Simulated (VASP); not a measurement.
# Zn3Cd under changes of volume

One of the cells (16.621 Å³/atom); the others are scaled copies at fixed shape and fractional positions:

```
Cd Zn
1.0
    -2.02776    2.02776    4.04230
     2.02776   -2.02776    4.04230
     2.02776    2.02776   -4.04230
Cd Zn
1 3
Direct
  0.00000 0.00000 0.00000
  0.50000 0.50000 0.00000
  0.25000 0.75000 0.50000
  0.75000 0.25000 0.50000
```

The cell comes from a database or a generator and needn't be the stable form of this composition.

```yaml
Program: VASP 6.6.1
Functional: PBE
Potentials_or_basis: VASP PAW PBE potentials, release 64 (Cd, Zn)
Cutoff: 520 eV
k_mesh: 9 × 9 × 9
Occupations: fermi-dirac, width 0.05 eV
Spin: no spin polarisation
```

| volume (Å³/atom) | energy over the lowest point (meV/atom) | pressure (GPa) |
| --- | --- | --- |
| 15.318 | 54.55 | 10.0 |
| 15.644 | ? | ? |
| 15.969 | 22.53 | 5.9 |
| 16.621 | 5.40 | 2.6 |
| 16.947 | 1.41 | 1.3 |
| 17.273 | 0.00 | 0.1 |

Q: What does the run at 15.644 Å³/atom give?

A: Energy over the lowest point 36.47 meV/atom; pressure 7.8 GPa.

Worked out: A Birch-Murnaghan fit of order 3 (a polynomial in V^(-2/3)) to the other rows has its minimum at 17.30 Å³/atom, just outside them, with B0 = V·E''(V) = 59 GPa and B' = 5.5 at fixed shape and positions, which overstates the stiffness. It gives 36.42 meV/atom at 15.644 Å³/atom, against the run's 36.47, and -dE/dV = 7.8 GPa, against 7.8.

Energies are extrapolated to zero smearing.

Timing: 6 timed runs behind this (PBE equation of state; inputs of 4 atoms) took 3 to 5.6 min of wall time each (median 3.7 min), on one MPI rank of Intel Xeon Platinum 8259CL (Skylake/Cascade Lake). Launch command: `mpirun -np 1 vasp_std > vasp.out`. The hosts were shared with other jobs.
